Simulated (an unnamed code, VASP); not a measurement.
## Tl (hcp) in two plane-wave programs

One calculation is typed for both programs; each brings its own data sets. How far apart do they land? The cell is taken from a series of runs on this material, whose earlier steps may have relaxed, scaled, displaced or heated it; both programs get it as it stands.

Calculated with the unnamed code; plane waves, with VASP 6.6.1 beside it; r2SCAN0.

## 1. The starting structure

The structure is hexagonal, space group P6_3/mmc (No. 194). The conventional cell has a = 3.568 Å, b = 3.568 Å, c = 5.478 Å, α = 90.00°, β = 90.00°, γ = 120.00°. Nearest to Tl lie 12 Tl at 3.43 to 3.57 Å.

## 2. VASP: single point, r2SCAN0

A single point takes one fixed geometry, so differences don't come from the geometry; what else differs is listed under the comparison.

Lines of VASP's logs that name or quote its potential files are left out.

The run reads the wave functions of an earlier VASP run, which isn't shown here.

Input file INCAR:

```
SYSTEM = Tl
PREC = Accurate
ENCUT = 400
EDIFF = 1E-06
NELM = 100
ISMEAR = -1
SIGMA = 0.05
LREAL = .FALSE.
ALGO = Normal
LHFCALC = .TRUE.
AEXX = 0.25
METAGGA = R2SCAN
LASPH = .TRUE.
NBANDS = 19
PRECFOCK = Fast
LORBIT = 11
LWAVE = .FALSE.
LCHARG = .FALSE.
KPAR = 8
ISIF = 2
```

Input file POSCAR:

```
Tl
1.0
    3.5683500313      0.0000000000      0.0000000000
   -1.7841750157      3.0902817767      0.0000000000
    0.0000000000      0.0000000000      5.4778418413
Tl
2
Direct
    0.3333333333      0.6666666667      0.2500000000
    0.6666666667      0.3333333333      0.7500000000
```

Input file KPOINTS:

```
Automatic mesh
0
Gamma
7 7 4
0 0 0
```

PAW data sets: Tl_d (PBE family, release 64).

Launch:

```sh
> mpirun -np 8 vasp_std
```

Numbers of over 12 decimals in the logs are rounded to 6 here.

Log:

```text
[banner, memory and clock lines left out]
running    8 mpi-ranks, on    1 nodes
 distrk:  each k-point on    1 cores,    8 groups
 distr:  one band on    1 cores,    1 groups

 POSCAR found type information on POSCAR Tl
 POSCAR found :  1 types and       2 ions
|                                                                             |
|           W    W    AA    RRRRR   N    N  II  N    N   GGGG   !!!           |
|           W    W   A  A   R    R  NN   N  II  NN   N  G    G  !!!           |
|           W    W  A    A  R    R  N N  N  II  N N  N  G       !!!           |
|           W WW W  AAAAAA  RRRRR   N  N N  II  N  N N  G  GGG   !            |
|           WW  WW  A    A  R   R   N   NN  II  N   NN  G    G                |
|           W    W  A    A  R    R  N    N  II  N    N   GGGG   !!!           |
|                                                                             |
|     For optimal performance we recommend to set                             |
|       NCORE = 2 up to number-of-cores-per-socket                            |
|     NCORE specifies how many cores store one orbital (NPAR=cpu/NCORE).      |
|     This setting can greatly improve the performance of VASP for DFT.       |
|     The default, NCORE=1 might be grossly inefficient on modern             |
|     multi-core architectures or massively parallel machines. Do your        |
|     Unfortunately you need to use the default for GW and RPA                |
|     calculations (for HF NCORE is supported but not extensively tested      |
|     yet).                                                                   |
|                                                                             |

|                                                                             |
|               ----> ADVICE to this user running VASP <----                  |
|                                                                             |
|     You enforced a specific xc type in the INCAR file but a different       |
|     [... a line on the potential file left out ...]
|     I HOPE YOU KNOW WHAT YOU ARE DOING!                                     |
|                                                                             |

 LDA part: xc-table for (None), standard interpolation
 found WAVECAR, reading the header
 POSCAR, INCAR and KPOINTS ok, starting setup
 FFT: planning ... GRIDC
 FFT: planning ... GRID_SOFT
 FFT: planning ... GRID
 reading WAVECAR
 the WAVECAR file was read successfully
 initial charge from wavefunction
 entering main loop
       N       E                     dE             d eps       ncg     rms          rms(c)
DAV:   1    -0.826864560711E+02   -0.82686E+02   -0.49722E-01   912   0.625E+00    0.140E+00
DAV:   2    -0.826814163160E+02    0.50398E-02   -0.20934E-02   932   0.813E-01    0.724E-01
DAV:   3    -0.826791067629E+02    0.23096E-02   -0.84669E-03   950   0.702E-01    0.271E-01
DAV:   4    -0.826791629711E+02   -0.56208E-04   -0.13482E-03   962   0.290E-01    0.972E-02
DAV:   5    -0.826792262102E+02   -0.63239E-04   -0.11909E-04   959   0.841E-02    0.442E-02
DAV:   6    -0.826792456975E+02   -0.19487E-04   -0.10286E-05   956   0.214E-02    0.255E-02
DAV:   7    -0.826792523620E+02   -0.66645E-05   -0.25112E-06   764   0.918E-03    0.164E-02
DAV:   8    -0.826792546475E+02   -0.22855E-05   -0.10674E-06   637   0.677E-03    0.107E-02
DAV:   9    -0.826792553262E+02   -0.67866E-06   -0.52190E-07   479   0.489E-03
   1 F= -.82679255E+02 E0= -.82678174E+02  d E =-.216200E-02
```

From OUTCAR (step 2):

```text
ion  position               nearest neighbor table
   1  0.333  0.667  0.250-   2 3.43   2 3.43   2 3.43   2 3.43   2 3.43   2 3.43
   2  0.667  0.333  0.750-   1 3.43   1 3.43   1 3.43   1 3.43   1 3.43   1 3.43

  LATTYP: Found a hexagonal cell.
 ALAT       =     3.5683500313
 C/A-ratio  =     1.5351189747

 Subroutine GETGRP returns: Found 24 space group operations
 (whereof 12 operations were pure point group operations)

The static configuration has the point symmetry D_3d.
 The point group associated with its full space group is D_6h.

 Found     24 irreducible k-points:

   k-points           NKPTS =     24   k-points in BZ     NKDIM =    196   number of bands    NBANDS=     19

   dimension x,y,z NGX =    24 NGY =   24 NGZ =   36
   dimension x,y,z NGXF=    48 NGYF=   48 NGZF=   72

   ENCUT  =  400.0 eV  29.40 Ry    5.42 a.u.   5.82  5.82  8.93*2*pi/ulx,y,z

   NELECT =      26.0000    total number of electrons

 k-points in reciprocal lattice and weights: Automatic mesh
   0.00000000  0.00000000  0.00000000       0.005
   0.14285714  0.00000000  0.00000000       0.031
   0.28571429 -0.00000000  0.00000000       0.031
   0.42857143  0.00000000  0.00000000       0.031
   0.14285714  0.14285714  0.00000000       0.031
   0.28571429  0.14285714  0.00000000       0.061
   0.42857143  0.14285714  0.00000000       0.031
   0.28571429  0.28571429  0.00000000       0.031
   0.00000000  0.00000000  0.25000000       0.010
[...]
0.42857143  0.14285714  0.50000000       0.031
   0.28571429  0.28571429  0.50000000       0.031

  exchange ACFDT corr.  =         0.00000000  see jH, gK, PRB 81, 115126

 average (electrostatic) potential at core
       1 -81.7346       2 -81.7346

 E-fermi :   6.1181

 k-point     1 :       0.0000    0.0000    0.0000
  band No.  band energies     occupation
    ...
      9      -7.6698      2.00000
     10      -7.6698      2.00000
     11      -5.6671      2.00000
     12       0.0916      2.00000
     13       2.8397      2.00000
     14      14.2977      0.00000
     15      14.2977      0.00000
     16      16.5247      0.00000
     17      16.5247      0.00000
     18      17.2471      0.00000
    ...

 k-point     2 :       0.1429    0.0000    0.0000
  band No.  band energies     occupation
    ...
      9      -7.7318      2.00000
     10      -7.6530      2.00000
     11      -5.2552      2.00000
     12       0.3672      2.00000
     13       3.3875      2.00000
     14      11.0844      0.00000
     15      12.9578      0.00000
     16      14.4674      0.00000
     17      17.0569      0.00000
     18      17.1437      0.00000
    ...

 k-point     3 :       0.2857   -0.0000    0.0000
  band No.  band energies     occupation
    ...
      9      -7.7853      2.00000
     10      -7.6242      2.00000
     11      -4.0025      2.00000
     12       1.0685      2.00000
     13       4.8931      2.00000
     14       6.9936      0.00000
     15      11.2000      0.00000
     16      11.2980      0.00000
     17      14.0343      0.00000
     18      15.4276      0.00000
    ...

  Total        0.0628494      0.0628494     -0.7250957     -0.0000000     -0.0000000     -0.0000000
  in kB        1.6670046      1.6670046    -19.2322840     -0.0000000     -0.0000000     -0.0000000
  external PRESSURE =      -5.2994250 kB  Pullay stress =       0.0000000 kB

  energy-cutoff  :      400.00
  volume of cell :       60.41
      direct lattice vectors                 reciprocal lattice vectors
     3.568350031  0.000000000  0.000000000     0.280241566  0.161797543  0.000000000
    -1.784175016  3.090281777  0.000000000     0.000000000  0.323595087  0.000000000
     0.000000000  0.000000000  5.477841841     0.000000000  0.000000000  0.182553646

 POSITION                                       TOTAL-FORCE (eV/Angst)
 -----------------------------------------------------------------------------------
     -0.00000      2.06019      1.36946         0.000000      0.000000     -0.000000
      1.78418      1.03009      4.10838        -0.000000     -0.000000      0.000000
 -----------------------------------------------------------------------------------
    total drift:                                0.000000     -0.000000     -0.000000

  FREE ENERGIE OF THE ION-ELECTRON SYSTEM (eV)
  ---------------------------------------------------
  free  energy   TOTEN  =       -82.6792553262 eV

  energy  without entropy=      -82.6770933311  energy(sigma->0) =      -82.67817433

 total charge
# of ion       s       p       d       tot
------------------------------------------
    1        1.200   0.371   9.649  11.220
    2        1.200   0.371   9.649  11.220
--------------------------------------------------
tot          2.401   0.742  19.297  22.440

[... 3 further parts left out ...]
```

The k-mesh is coarse for a metal.

The run ends at a pressure of -0.53 GPa.

## 3. The unnamed code: single point, r2SCAN0

The unnamed code runs on its PAW soft_1 files.

The same cell, functional, mesh and smearing now go to the unnamed code.

Input file input.yaml:

```yaml
crystal:
  lattice:
    - [3.5683500313, 0.0, 0.0]
    - [-1.7841750157, 3.0902817767, 0.0]
    - [0.0, 0.0, 5.4778418413]
  atoms:
    - { symbol: Tl, position: [0.3333333333, 0.6666666667, 0.25] }
    - { symbol: Tl, position: [0.6666666667, 0.3333333333, 0.75] }
basis:
  ecutwfc: 500
  xc_grid: 2
hamiltonian:
  xc: r2scan0
  pseudopotentials: { kind: paw, paw: { folder: soft_1 } }
kpoints:
  mp_grid: { grid: [7, 7, 4] }
scf:
  occupations: { method: fermi_dirac, width: 0.05 }
  max_iter: 150
output:
  forces: true
  stress: true
checkpoint:
  write: "../Tl.r2scan0.run"
  compress: false
  write_wavefunctions: false
  write_every: 100000
```

Launch:

```sh
> dft run input.yaml --threads 4 --pin off --max-ram 13189MiB --backend cpu --events-out ev --progress --plain --runs-dir out
```

Log:

```text
Warning: output.stress: scf.convergence.dr2_threshold = 1e-7 eV (the SCF's general default) is looser than the 2e-10 eV advised for a printed stress (1e-10 eV for each atom of the cell: 2). What an SCF threshold leaves in a stress goes as its square root, and in the free energy as the threshold itself, and one threshold admits the most on a small cell: [figures from the program's tests cut] Set scf.convergence.dr2_threshold to 2e-10 eV or tighter. The threshold is an SCF's pass mark: one that does not reach it within its budget of iterations ends unconverged, or closes short of it on a stop that the run arms, and scf.convergence.dr2_threshold's page says what that costs each kind of run
Warning: output.stress: scf.exx.energy_threshold = 1e-6 eV is looser than the 2e-8 eV advised for a stress under a hybrid functional (1e-8 eV for each atom of the cell: 2). Every SCF of the exchange loop can meet its threshold on dr2 while the loop round them stops early: no threshold on dr2 bounds what that leaves in the stress. Set scf.exx.energy_threshold to 2e-8 eV or tighter. The threshold is the loop's pass mark: a loop that does not reach it within its budget of cycles ends unconverged, and scf.exx.energy_threshold's page has the law
Engine: dft, aarch64-unknown-linux-gnu
Pseudopotentials: kind: paw
Pseudopotential: Tl, paw, valence charge 13, recommended cutoff 500 eV (meta_gga), soft_1/Tl.paw
Functional definition: r2SCAN0
  parameter a = 0.25
  parameter k0 = 0.174
  parameter k1 = 0.065
  parameter a1 = 4.9479
  exchange = (1 - a)*r2scan_x(k0 = k0, k1 = k1, a1 = a1) + a*exact_x
  correlation = r2scan_c
Crystal: 2 atoms, lattice volume = 60.405 Å³
Basis set: ecut = 500 eV, 1531 PW (Γ), exchange–correlation on 54×54×80 points (8 copies of the dense FFT grid, shifted against one another)
Bands: 17, of which v1, the nominal top of the filled ones, is band 13 counted from 1 (12 counted from 0)
Symmetry: 24 space group operations
Space group: P63/mmc (ITA 194), of the structure as read, at distance tolerance 3.9e-5 Å
k-points: 24 of 196
Non-local potential: Tl, projectors of the file, l = 0: 2, l = 1: 2, l = 2: 2, l = 3: 1
PAW form: soft (Blöchl's): semilocal exchange-correlation on the pseudo side does not see the compensation charge
PAW frozen core: Tl, regenerated for the run's functional, and the local potential with it (the file was generated under x = pbe(κ = 0.804, μ = 0.219515), c = pbe(β = 0.066725))
PAW one-centre angular grid: Tl, 590 points (default); XC on 160 Gauss nodes
Initial density: superposition of atomic densities (chi_scale 0.1, normalization cell)
Initial wavefunctions: pseudopotential atomic-orbital guess
Functional: x = r2scan, c = r2scan; τ floored in thin density (d = 2e-4 eV/Å³), warm-up for x = 0.75 r2scan + 0.25 exact, c = r2scan; τ floored in thin density (d = 2e-4 eV/Å³)
iter 1 solved again at ethr=1.66e-4 eV; its pass at ethr=1.00e-1 eV (dr2=4.30e-2 eV) is discarded
SCF iter   1: F=—  HF=-22920.803868 eV  |F-HF|=—  |Δ(HF+E_count)|=         —  Δρ=8.12e-3  dr2=4.41e-2  dr2_τ=7.48e-4  ethr=1.66e-4  ⟨swp⟩=5.9  Hψ=2520  notcnv=0
preconditioner: auto → none  [insulator: Δε(μ)=0.147 eV  Ē_g=14.086 eV  σ=0.050 eV  W_gap=0.61  n_scr=22 (ndim 8)  ℏωp=24.4 eV  f_vac=0.000  D(μ)=1.43/eV (n_scr^D=8)]
SCF iter   2: F=—  HF=-22920.801261 eV  |F-HF|=—  |Δ(HF+E_count)|=   2.61e-3  Δρ=4.49e-3  dr2=6.84e-3  dr2_τ=2.91e-4  ethr=1.66e-4  ⟨swp⟩=3.0  Hψ=890  notcnv=0
iter 3 solved again at ethr=2.29e-6 eV; its pass at ethr=2.63e-5 eV (dr2=5.96e-4 eV) is discarded
SCF iter   3: F=—  HF=-22920.804583 eV  |F-HF|=—  |Δ(HF+E_count)|=   3.32e-3  Δρ=9.59e-4  dr2=5.83e-4  dr2_τ=4.44e-5  ethr=2.29e-6  ⟨swp⟩=2.6  Hψ=1600  notcnv=0
SCF iter   4: F=—  HF=-22920.804845 eV  |F-HF|=—  |Δ(HF+E_count)|=   2.62e-4  Δρ=1.10e-4  dr2=4.81e-6  dr2_τ=2.06e-7  ethr=2.24e-6  ⟨swp⟩=3.0  Hψ=1055  notcnv=0
SCF iter   5: F=—  HF=-22920.804856 eV  |F-HF|=—  |Δ(HF+E_count)|=   1.13e-5  Δρ=1.96e-5  dr2=1.44e-7  dr2_τ=3.20e-9  ethr=1.85e-8  ⟨swp⟩=4.2  Hψ=1080  notcnv=0
SCF iter   6: F=—  HF=-22920.804856 eV  |F-HF|=—  |Δ(HF+E_count)|=   1.05e-7  Δρ=2.27e-6  dr2=1.39e-9  dr2_τ=9.53e-11  ethr=5.54e-10  ⟨swp⟩=3.1  Hψ=975  notcnv=0
SCF iter   7: F=-22920.804856 eV  HF=-22920.804856 eV  |F-HF|=3.64e-11  |Δ(HF+E_count)|=   1.59e-9  Δρ=1.41e-7  dr2=1.02e-11  dr2_τ=1.38e-12  ethr=5.33e-12  ⟨swp⟩=4.1  Hψ=1082  notcnv=0
SCF 1 converged in 7 iterations: F = -22920.804856 eV  dr2 = 1.02e-11
  greatest PAW one-centre occupation: 0.960 electrons in one spin orbital (limit 2), on the Tl atom at site 1 (counted from 0), in its partial waves of l = 2
Initial density: handed on by an earlier stage of this run
Initial wavefunctions: those handed on with the density
Functional: x = 0.75 r2scan + 0.25 exact, c = r2scan; τ floored in thin density (d = 2e-4 eV/Å³)
Frozen-core exchange: fock
iter 1 solved again at ethr=2.03e-5 eV; its pass at ethr=1.00e-1 eV (dr2=5.29e-3 eV) is discarded
[...]
preconditioner: auto → none  [insulator: Δε(μ)=0.319 eV  Ē_g=16.594 eV  σ=0.050 eV  W_gap=0.91  n_scr=22 (ndim 8)  ℏωp=24.4 eV  f_vac=0.000  D(μ)=0.23/eV (n_scr^D=0)]
SCF iter   2: F=—  HF=-22915.358020 eV  |F-HF|=—  |Δ(HF+E_count)|=   1.10e-3  Δρ=8.47e-4  dr2=8.01e-4  dr2_τ=5.04e-5  ethr=1.88e-5  ⟨swp⟩=3.0  Hψ=999  notcnv=0
SCF iter   3: F=—  HF=-22915.358279 eV  |F-HF|=—  |Δ(HF+E_count)|=   2.59e-4  Δρ=3.12e-4  dr2=6.13e-4  dr2_τ=2.21e-6  ethr=9.09e-7  ⟨swp⟩=3.1  Hψ=770  notcnv=0
SCF iter   4: F=—  HF=-22915.364572 eV  |F-HF|=—  |Δ(HF+E_count)|=   6.29e-3  Δρ=5.86e-4  dr2=1.48e-4  dr2_τ=5.04e-6  ethr=1.29e-7  ⟨swp⟩=5.0  Hψ=1530  notcnv=0
SCF iter   5: F=—  HF=-22915.364552 eV  |F-HF|=—  |Δ(HF+E_count)|=   2.00e-5  Δρ=5.62e-5  dr2=1.93e-5  dr2_τ=5.53e-8  ethr=1.29e-7  ⟨swp⟩=4.0  Hψ=1106  notcnv=0
SCF iter   6: F=-22915.364675 eV  HF=-22915.364675 eV  |F-HF|=4.96e-7  |Δ(HF+E_count)|=   1.23e-4  Δρ=1.15e-4  dr2=4.84e-6  dr2_τ=1.63e-7  ethr=2.48e-9  ⟨swp⟩=5.3  Hψ=1610  notcnv=0
SCF 2 stopped early in 6 iterations: F = -22915.364675 eV  dr2 = 4.84e-6
  greatest PAW one-centre occupation: 0.962 electrons in one spin orbital (limit 2), on the Tl atom at site 1 (counted from 0), in its partial waves of l = 2
hybrid outer 1: dexx = +7.019e-3 eV, tail = 1.57e-5 eV
Frozen-core exchange: fock
SCF iter   1: F=—  HF=-22915.364435 eV  |F-HF|=—  |Δ(HF+E_count)|=         —  Δρ=3.34e-5  dr2=4.43e-6  dr2_τ=2.51e-8  ethr=3.02e-7  ⟨swp⟩=3.6  Hψ=861  notcnv=0
preconditioner: auto → none  [insulator: Δε(μ)=0.412 eV  Ē_g=16.550 eV  σ=0.050 eV  W_gap=0.95  n_scr=22 (ndim 8)  ℏωp=24.4 eV  f_vac=0.000  D(μ)=0.20/eV (n_scr^D=0)]
SCF iter   2: F=—  HF=-22915.364435 eV  |F-HF|=—  |Δ(HF+E_count)|=   4.31e-8  Δρ=4.11e-6  dr2=4.02e-6  dr2_τ=3.80e-10  ethr=1.52e-9  ⟨swp⟩=4.0  Hψ=1101  notcnv=0
SCF iter   3: F=—  HF=-22915.364535 eV  |F-HF|=—  |Δ(HF+E_count)|=   9.92e-5  Δρ=1.29e-5  dr2=1.12e-7  dr2_τ=2.99e-9  ethr=2.53e-11  ⟨swp⟩=5.3  Hψ=1624  notcnv=0  defer=1
SCF iter   4: F=—  HF=-22915.364535 eV  |F-HF|=—  |Δ(HF+E_count)|=   4.15e-8  Δρ=1.36e-6  dr2=1.60e-8  dr2_τ=4.19e-11  ethr=2.53e-11  ⟨swp⟩=4.0  Hψ=1118  notcnv=0
SCF iter   5: F=-22915.364535 eV  HF=-22915.364535 eV  |F-HF|=6.48e-10  |Δ(HF+E_count)|=   1.52e-7  Δρ=1.40e-6  dr2=1.67e-9  dr2_τ=2.46e-11  ethr=2.80e-12  ⟨swp⟩=4.8  Hψ=1278  notcnv=0  defer=1
SCF 3 converged in 5 iterations: F = -22915.364535 eV  dr2 = 1.67e-9
  Residual-converged pass: ⟨swp⟩=2.0  Hψ=627  notcnv=0  max |occ|·‖R‖ = 2.4e-6 eV (tolerance 2.4e-6 eV)  dr2=1.67e-9  dr2_τ=2.45e-11  dr2_onsite=1.48e-10  max |Δocc| = 1.2e-13
hybrid outer 2: dexx = +3.854e-7 eV, tail = 4.72e-9 eV, Δε = 2.43e-3 eV (about 6.39e-5 eV left of the loop's levels)
hybrid SCF converged: 2 outer / 11 inner (+7 warm-up), last move |dexx| = 3.85e-7 eV, tail = 4.72e-9 eV
Stability not checked: this state was not tested for a lower state beside it, because the functional holds exact exchange (a hybrid, or Hartree-Fock), whose exchange loop this test does not read (fock_operator; see scf.lower_state_search)
Free energy (F): -22915.364535 eV
Frozen-core exchange: fock
Harris-Foulkes:  -22915.364535 eV  (|F-HF|=6.48e-10)
Internal energy: -22915.362303 eV  (E = F + TS)
E sigma→0 (E₀):  -22915.363419 eV
Entropy (-TS):   -0.002232 eV (-1.116 meV/atom)
Fermi energy:    9.908383 eV
--- Per-component energies (eV) ---
  E_band       = -56.763362
  E_kinetic    = 532.387170
  E_local      = -1686.274633  (includes V_loc(G=0)·N_el)
  E_nonlocal   = 630.463442
  E_hartree    = 629.328637
  E_xc         = -269.259051
  E_vxc        = -206.418467  (∫ρ·V_xc dr)
  E_exx        = -66.254456  (= α·E_x^exact, valence–valence)
  E_paw        = -20432.352843  (= ΣΔE_a)
  E_vpaw       = -466.951137  (= ΣTr[D̂ρ^β])
  E_aug_tail   = -0.000035  (compensation charges beyond the density's cutoff)
  E_vtau       = 13.880600  (kinetic-family band-sum trace: ∫τ·v_τ [+ j·A + Jᵃ·Aᵃ] dr)
  E_ewald      = -2255.716035
  E_core_change = 2.315499  (= ΣΔE_core)
  E_smearing   = -0.002232  (= −TS)
  E_closure    = 0.000000  (closes the sum)
  Σ components = -22915.364535   (vs F -22915.364535, Δ=3.64e-12)
--- Forces (eV/Å), atoms counted from 1 ---
  atom   1  Tl    -0.00000000    -0.00000000     0.00000000
  atom   2  Tl     0.00000000     0.00000000    -0.00000000
  max |Σ_I F_I| component: 6.94e-18 eV/Å
--- Stress (GPa, compression-positive) ---
        0.314982      -0.000000       0.000000
       -0.000000       0.314982       0.000000
        0.000000       0.000000      -1.801482
  P = ⅓ Tr σ = -0.3905 GPa (-3.905 kbar)
--- Band table (eV; the first three rows and the last of 24) ---
  k-point 0: bands = [... 9 lower, -3.9018, -1.8464, 3.9154, 6.6804, 18.1090, 18.1090]
  k-point 1: bands = [... 9 lower, -3.9194, -1.4457, 1.8946, 9.6509, 18.4136, 18.4136]
  k-point 2: bands = [... 9 lower, -3.9998, -0.1928, -0.1928, 14.3669, 14.3669, 19.2016]
  k-point 23: bands = [... 9 lower, -3.8892, 4.1168, 4.1168, 8.4228, 8.4228, 10.9987]
  guard bands above this table: 2 of the run's 17 bands. The solve was not asked for them (output.publish_guard_bands: true or output.eigenvalues: true publishes all)
```

The job ended after 17 s (4 threads of Arm Neoverse V2, shared host; peak memory 1.8 GiB).

The run ends at a pressure of -0.39 GPa.

## 4. Differences

Known differences besides the potentials themselves: exact exchange at q = 0 is treated differently, which shows on coarse meshes; VASP keeps PBE cores, the unnamed code makes them for the functional; the cutoff is 500 eV in the unnamed code and 400 eV in VASP; VASP takes a coarser grid for exact exchange (PRECFOCK = Fast). Total energies have different zeros and are not compared.

Both answers:

```
      quantity  unnamed  VASP  difference
pressure (GPa)   -0.39  -0.53       +0.14
```

## 5. Outcome

| Item | Value |
| --- | --- |
| difference in pressure (single point, r2SCAN0) | 0.14 GPa |

The difference in pressure is 0.14 GPa (single point, r2SCAN0), within the 1 GPa picked in this series as the mark of a large difference. How closely two codes agree says nothing of how well the functional describes the real material.

[Lines on the potential files, build, host, timing and source positions are cut from VASP's logs without a mark.]

[Logs are printed without paths, hosts, clocks, repeated set-up lines and the standing remarks that a program may print on its own settings, such as how far it seeks lower states.]

[Hosts, paths, dates, database ids (printed as entryN), source tags and the programs' standing remarks are cut or masked in the printed files.]

[VASP runs that did not converge can be left out without a line of their own.]
